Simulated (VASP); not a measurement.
# Which magnetic order does LaCrGe3 take?

Is LaCrGe3 a ferromagnet or an antiferromagnet at this level? The start is a cell from a database of measured crystal structures.

Program: VASP 6.6.1. Level of theory: PBEsol, DFT+U (Cr d 5 eV), spin-polarised, from parallel moments; plane waves and PAW (La, Ge_d, Cr_pv), in the first sound run; inputs show where later runs differ. Results are calculated unless marked as measured.

This is a report of a sequence of runs, with most program output left out.

### Step 1. Starting point

It takes space group P6_3/mmc (No. 194, hexagonal). Conventional cell: a = 6.200 Å, b = 6.200 Å, c = 5.766 Å, α = 90.00°, β = 90.00°, γ = 120.00°. La has 12 Ge at 3.11 to 3.25 Å nearest. Nearest to Ge lie 2 Cr at 2.53 Å and 2 Ge at 2.60 Å and 4 La at 3.11 to 3.25 Å. Cr has 6 Ge at 2.53 Å nearest. Farther neighbours are not listed.

### Step 2. Magnetic order, start order fm, signs ++

Each run starts from other signs of the moments at the same geometry and cutoff; gentle mixing helps it keep them. Any wave vector in a name is a fraction of the reciprocal vectors of the first cell as typed.

INCAR

```
SYSTEM = LaCrGe3
PREC = Normal
ENCUT = 380
EDIFF = 1E-06
NELM = 150
ISMEAR = 0
SIGMA = 0.05
LREAL = .FALSE.
ALGO = Normal
GGA = PS
NBANDS = 75
ISPIN = 2
MAGMOM = 0 0 0 0 0 0 0 0 3 3
LDAU = .TRUE.
LDAUTYPE = 2
LDAUL = -1 -1 2
LDAUU = 0 0 5
LDAUJ = 0 0 0
LDAUPRINT = 1
LASPH = .TRUE.
LMAXMIX = 6
AMIX = 0.2
BMIX = 1E-04
AMIX_MAG = 0.8
BMIX_MAG = 1E-04
LORBIT = 11
LWAVE = .FALSE.
LCHARG = .TRUE.
KPAR = 2
```

POSCAR

```
LaCrGe3
1.0
    6.2004000000      0.0000000000      0.0000000000
   -3.1002000000      5.3697039136      0.0000000000
    0.0000000000      0.0000000000      5.7660000000
La Ge Cr
2 6 2
Direct
    0.6666666667      0.3333333333      0.2500000000
    0.3333333333      0.6666666667      0.7500000000
    0.3866999999      0.1933499999      0.7500000000
    0.1933499999      0.8066500001      0.2500000000
    0.8066500001      0.6133000001      0.7500000000
    0.6133000001      0.8066500001      0.2500000000
    0.8066500001      0.1933499999      0.7500000000
    0.1933499999      0.3866999999      0.2500000000
    0.0000000000      0.0000000000      0.5000000000
    0.0000000000      0.0000000000      0.0000000000
```

KPOINTS

```
Automatic mesh
0
Gamma
3 3 3
0 0 0
```

The projector-augmented-wave data sets are La, Ge_d and Cr_pv (PBE family, release 64).

Command:

```bash
mpirun -np 2 vasp_std
```

Wall time 1.7 min (2 MPI ranks of Intel Xeon Platinum 8259CL at 2.50GHz (Skylake/Cascade Lake), shared host); peak memory 0.48 GiB; 3.4 min of CPU time.

The magnetic state follows from one typed start and may not be the lowest. The k-mesh is coarse for a metal. A U on the itinerant d states of such a compound is hard to justify; it moves the bands at the Fermi level and favours large moments. The PAW data sets were made with PBE, which is usual practice but a small mismatch for other functionals.

Numbers from this step:

* electronic cycles: 24
* electrons: 130
* free energy (TOTEN): -57.8090 eV
* energy at zero smearing: -57.8070 eV
* Fermi energy: 8.599 eV
* moment of the cell, from the last line of the log: 6.112 μB
* metallic: yes

Spin moment in the PAW sphere by atom:

| atom | spin moment in the PAW sphere (μB) |
| --- | --- |
| La1 | -0.15 |
| La2 | -0.15 |
| Ge3 | -0.11 |
| Ge4 | -0.11 |
| Ge5 | -0.11 |
| Ge6 | -0.11 |
| Ge7 | -0.11 |
| Ge8 | -0.11 |
| Cr9 | 3.69 |
| Cr10 | 3.69 |

Force by atom:

```csv
atom,x (eV/Å),y (eV/Å),z (eV/Å),size
La1,0.000,0.000,0.000,0.000
La2,0.000,0.000,0.000,0.000
Ge3,0.773,0.446,0.000,0.893
Ge4,0.773,-0.446,0.000,0.893
Ge5,0.000,-0.893,0.000,0.893
Ge6,-0.773,-0.446,0.000,0.893
Ge7,-0.773,0.446,0.000,0.893
Ge8,0.000,0.893,0.000,0.893
Cr9,0.000,0.000,0.000,0.000
Cr10,0.000,0.000,0.000,0.000
```

Spin density in the ab plane at fractional z = 0.250, with atoms of La and Ge within 0.2 Å of it.

Ten even steps from '0' (-0.052 e/Å³) to '9' (0.072 e/Å³), each cell a mean:
```
86410123432002479
64223234433322467
31365344436522454
11554444445312333
01344334432112322
12343334432122322
33444444433233322
44444444433333333
33344333333232233
22465222332112233
11442122321012322
11111123331133321
23322233322233322
55543323333333334
88643222333222346
98532123332112468
```
Columns run along a (6.2 Å), rows up along b (6.2 Å). Atoms in or near the plane, at fractional coordinates: La at (0.67, 0.33), Ge at (0.19, 0.81), Ge at (0.61, 0.81), Ge at (0.19, 0.39).

Valence density in the ab plane at fractional z = 0.250, with atoms of La and Ge within 0.2 Å of it. It is the smooth field of the valence electrons, not physical close to the nuclei.

Ten steps, logarithmic in the rise over the least value, from '_' (0 e/Å³) to '@' (16 e/Å³), each cell a mean:
```
__....--==--::......::====::....__
..::++##%%**--..::==##%%**--..____
..==%%@@@@**::::--##@@@@##--..____
::**@@@@##==..::++%%@@%%==..______
::++##**==....::++##**==..______..
..::--::......::::--::..__________
......::::::::......____......____
__..::==++==::....__..::----::..__
..::**%%%%**::..__..--==++==--::__
..++%%@@@@**::__..--======++==..__
::**%%%%##--..__::====..====--..__
::==**++::..__..--++======--..__..
..::::..______..--======--..______
......________..::----::..________
________________......____________
______........______..........____
```
Columns run along a (6.2 Å), rows up along b (6.2 Å). Atoms in or near the plane, at fractional coordinates: La at (0.67, 0.33), Ge at (0.19, 0.81), Ge at (0.61, 0.81), Ge at (0.19, 0.39).

The largest moment at the end is 3.69 μB, and the moments of the cell sum to 6.11 μB.

### Step 3. Magnetic order, start order AFM 1, signs +-

This step: PBEsol, DFT+U (Cr d 5 eV), spin-polarised, from moments of both signs; plane waves and PAW (La, Ge_d, Cr_pv) (VASP 6.6.1).

INCAR, as its differences from that of step 2:

```diff
@@ -12,3 +12,3 @@
 ISPIN = 2
-MAGMOM = 0 0 0 0 0 0 0 0 3 3
+MAGMOM = 0 0 0 0 0 0 0 0 3 -3
 LDAU = .TRUE.
```

POSCAR is that of step 2.

KPOINTS is that of step 2.

Command:

```bash
mpirun -np 2 vasp_std
```

Elapsed: 99 s, on 2 MPI ranks; peak memory 0.48 GiB; 3.3 min of CPU time.

Numbers from this step:

```yaml
electronic_cycles: 22
free_energy_toten: -57.9863 eV
energy_at_zero_smearing: -57.9833 eV
fermi_energy: 8.613 eV
```

Spin moment in the PAW sphere by atom:

```csv
atom,spin moment in the PAW sphere (μB)
La1,0.00
La2,0.00
Ge3,0.00
Ge4,0.00
Ge5,0.00
Ge6,0.00
Ge7,0.00
Ge8,0.00
Cr9,3.71
Cr10,-3.71
```

Force by atom:

```csv
atom,x (eV/Å),y (eV/Å),z (eV/Å),size
La1,0.00,0.00,0.00,0.00
La2,0.00,0.00,0.00,0.00
Ge3,0.87,0.50,0.00,1.00
Ge4,0.87,-0.50,0.00,1.00
Ge5,0.00,-1.00,0.00,1.00
Ge6,-0.87,-0.50,0.00,1.00
Ge7,-0.87,0.50,0.00,1.00
Ge8,0.00,1.00,0.00,1.00
Cr9,0.00,0.00,0.00,0.00
Cr10,0.00,0.00,0.00,0.00
```

Spin density in the ab plane at fractional z = 0.250, with atoms of La and Ge within 0.2 Å of it.

Ten even steps from '_' (-0.40 × 1e-3 e/Å³) to '@' (1.10 × 1e-3 e/Å³), each cell a mean:
```
++::::::::::::::::::::::::::--::**
::::--::..::::::::::....--::--::::
::--::__..::::::::::__..--::::::--
::::__..--::::::--::__..::::::::::
::::::::::::::::::::::::::::::::::
::::::::::::::::::::::::::::::::::
::::::::::::::::::::::::::::::::::
::::::::--::::::::::::::::::::::::
::::::::::::::::::::::--::--::::::
::::..____::::::::::==----==--::::
::::....::::::::::----::----::::::
::------::::::::::::----::::::::::
::::::::::::::::::------::::::::::
------::::::::::::::::::::::::::::
------::::::::::::::::::::::::::::
@@==--::::::::::::::::::::::::::++
```
Columns run along a (6.2 Å), rows up along b (6.2 Å). Atoms in or near the plane, at fractional coordinates: La at (0.67, 0.33), Ge at (0.19, 0.81), Ge at (0.61, 0.81), Ge at (0.19, 0.39).

Valence density in the ab plane at fractional z = 0.250, with atoms of La and Ge within 0.2 Å of it. It is the smooth field of the valence electrons, not physical close to the nuclei.

Ten steps, logarithmic in the rise over the least value, from '_' (0 e/Å³) to '@' (16 e/Å³), each cell a mean:
```
__....--==--::......::====::....__
..::++##%%**--..::==##%%**--..____
..==%%@@@@**::::--##@@@@##--..____
::**@@@@##==..::++%%@@%%==..______
::++##**==....::++##**==..______..
..::--::......::::--::..__________
......::::::::........__......____
__..::==++==::....__..::----::..__
..::**%%%%**::..__..--==++==--::__
..++%%@@@@**::__..--======++==..__
::**%%%%##--..__::====..====--..__
::==**++::..__..--++======--..__..
..::::..______..--======--..______
......________..::----::..________
________________......____________
______........______..........____
```
Columns run along a (6.2 Å), rows up along b (6.2 Å). Atoms in or near the plane, at fractional coordinates: La at (0.67, 0.33), Ge at (0.19, 0.81), Ge at (0.61, 0.81), Ge at (0.19, 0.39).

The largest moment at the end is 3.71 μB, and the moments of the cell sum to 0.00 μB.

### Step 4. No spin polarisation

This step: PBEsol, DFT+U (Cr d 5 eV), no spin polarisation; plane waves and PAW (La, Ge_d, Cr_pv) (VASP 6.6.1).

A run without spin shows what magnetism as such gains.

INCAR

```
SYSTEM = LaCrGe3
PREC = Normal
ENCUT = 380
EDIFF = 1E-06
NELM = 150
ISMEAR = 0
SIGMA = 0.05
LREAL = .FALSE.
ALGO = Normal
GGA = PS
NBANDS = 80
LDAU = .TRUE.
LDAUTYPE = 2
LDAUL = -1 -1 2
LDAUU = 0 0 5
LDAUJ = 0 0 0
LDAUPRINT = 1
LASPH = .TRUE.
LMAXMIX = 6
LORBIT = 11
LWAVE = .FALSE.
LCHARG = .FALSE.
KPAR = 2
AMIX = 0.2
BMIX = 1E-04
AMIX_MAG = 0.8
BMIX_MAG = 1E-04
```

POSCAR is that of step 3.

KPOINTS is that of step 3.

Command:

```bash
mpirun -np 2 vasp_std
```

Wall time 64 s (2 MPI ranks); peak memory 0.39 GiB.

This run has no spin polarisation, although Cr can carry a moment. A U on the itinerant d states of such a compound is hard to justify; it moves the bands at the Fermi level.

This step gave:

```yaml
electronic_cycles: 28
free_energy_toten: -53.2959 eV
energy_at_zero_smearing: -53.2897 eV
fermi_energy: 8.419 eV
```

Force by atom:

```
atom  x (eV/Å)  y (eV/Å)  z (eV/Å)   size
 La1     0.000     0.000     0.000  0.000
 La2     0.000     0.000     0.000  0.000
 Ge3     0.118     0.068     0.000  0.136
 Ge4     0.118    -0.068     0.000  0.136
 Ge5     0.000    -0.136     0.000  0.136
 Ge6    -0.118    -0.068     0.000  0.136
 Ge7    -0.118     0.068     0.000  0.136
 Ge8     0.000     0.136     0.000  0.136
 Cr9     0.000     0.000     0.000  0.000
Cr10     0.000     0.000     0.000  0.000
```

Energy at zero smearing: -53.28972 eV.

### Step 5. Summary

This step: collinear magnetic orders, PBEsol, DFT+U (Cr d 5 eV); plane waves and PAW (VASP 6.6.1).

No new run; the numbers come from the runs before.

This step gave:

- mean moment in the lowest run: 3.714 μB
- nearest-neighbour exchange: -44.07 meV

Orders, by row:

```csv
order,signs,energy above the lowest (meV/magnetic atom),total moment (μB),mean moment on carriers (μB),gap on the mesh (eV),"signs at the end, of the atoms given a moment"
fm,++,88.14,6.112,3.685,0,++
afm 1,+-,0,0,3.714,0,+-
nm,,2347,0,0,0,-
```

E = E0 - sum over pairs, each once, of J e_i.e_j with unit vectors; J > 0 favours parallel moments; fitted to the orders that kept their signs. Exchange, by row:

| pair | distance in the start cell (Å) | J (meV) |
| --- | --- | --- |
| Cr-Cr | 2.88 | -44.07 |

### Step 6. Outcome

| Property | Result |
| --- | --- |
| mean moment in the lowest run | 3.71 μB |
| nearest-neighbour exchange | -44.1 meV |

The lowest run started as afm 1 and holds 3.71 μB on average over the atoms that were given a moment; the next state, from fm, lies 88.1 meV a magnetic atom higher. It ends with the signs +- and a net moment of 0.00 μB a cell: opposed moments that cancel. The cell was not relaxed for each state; their pressures run from 4.3 to 4.9 GPa, which can move the order. The fit has as many unknowns as energies, so it is exact by construction and farther shells are lumped into these constants. On this k mesh the moments and energy differences of a metal are not converged, and no denser mesh was tried, so the order found is tentative. Only these collinear orders were tried, and their comparison leaves spin-orbit coupling out.

[Lines on the potential files, build, host, timing and source positions are cut from VASP's logs without a mark.]

[Logs are printed without paths, hosts, clocks, repeated set-up lines and the standing remarks that a program may print on its own settings, such as how far it seeks lower states.]

[Hosts, paths, dates, database ids (printed as entryN), source tags and the programs' standing remarks are cut or masked in the printed files.]

[Runs that stopped without an error message from VASP are left out.]

[In band tables of VASP the shares of atoms and orbitals are scaled to a sum of 1 inside the atoms' spheres.]
